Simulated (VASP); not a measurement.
The system is MgBe.

```
CELL_PARAMETERS angstrom
0.00000 2.82459 2.82459
2.82459 0.00000 2.82459
2.82459 2.82459 0.00000
ATOMIC_POSITIONS crystal
Be 0.50000 0.50000 0.50000
Mg 0.00000 0.00000 0.00000
```

The cell comes from a database or a generator and needn't be the stable form of this composition.

The cell isn't the ideal one: Sr replaced by Be, lengths x 0.823, strained and moved within the space group.

Base run:

- Program: VASP 6.6.1
- Functional: PBE
- Potentials or basis: VASP PAW PBE potentials, release 64 (Be, Mg)
- Cutoff: 520 eV
- k mesh: 6 × 6 × 6
- Occupations: gaussian, width 0.1 eV
- Spin: no spin polarisation

Its results: band gap on the k mesh none (metal or under the smearing width); pressure -5.6 GPa.

The run is repeated on the same cell with these changes: k mesh from 6 × 6 × 6 to 14 × 14 × 14; further incar settings from ALGO = Fast; EDIFF = 1e-06; NBANDS = 9 to ALGO = Fast; EDIFF = 1e-07; NBANDS = 9. What comes out?

Band gap on the k mesh none (metal or under the smearing width); pressure -6.1 GPa.

Not every run made on this cell is shown here.

Run times: of two timed runs behind this (PBE single point; inputs of 2 atoms), the shorter took 4.2 s of wall time and the longer 21 s, on one MPI rank of AMD EPYC 9R45 (Zen 5). Launch command: `mpirun -np 1 vasp_std > vasp.out`. The hosts were shared with other jobs, which can slow a run.
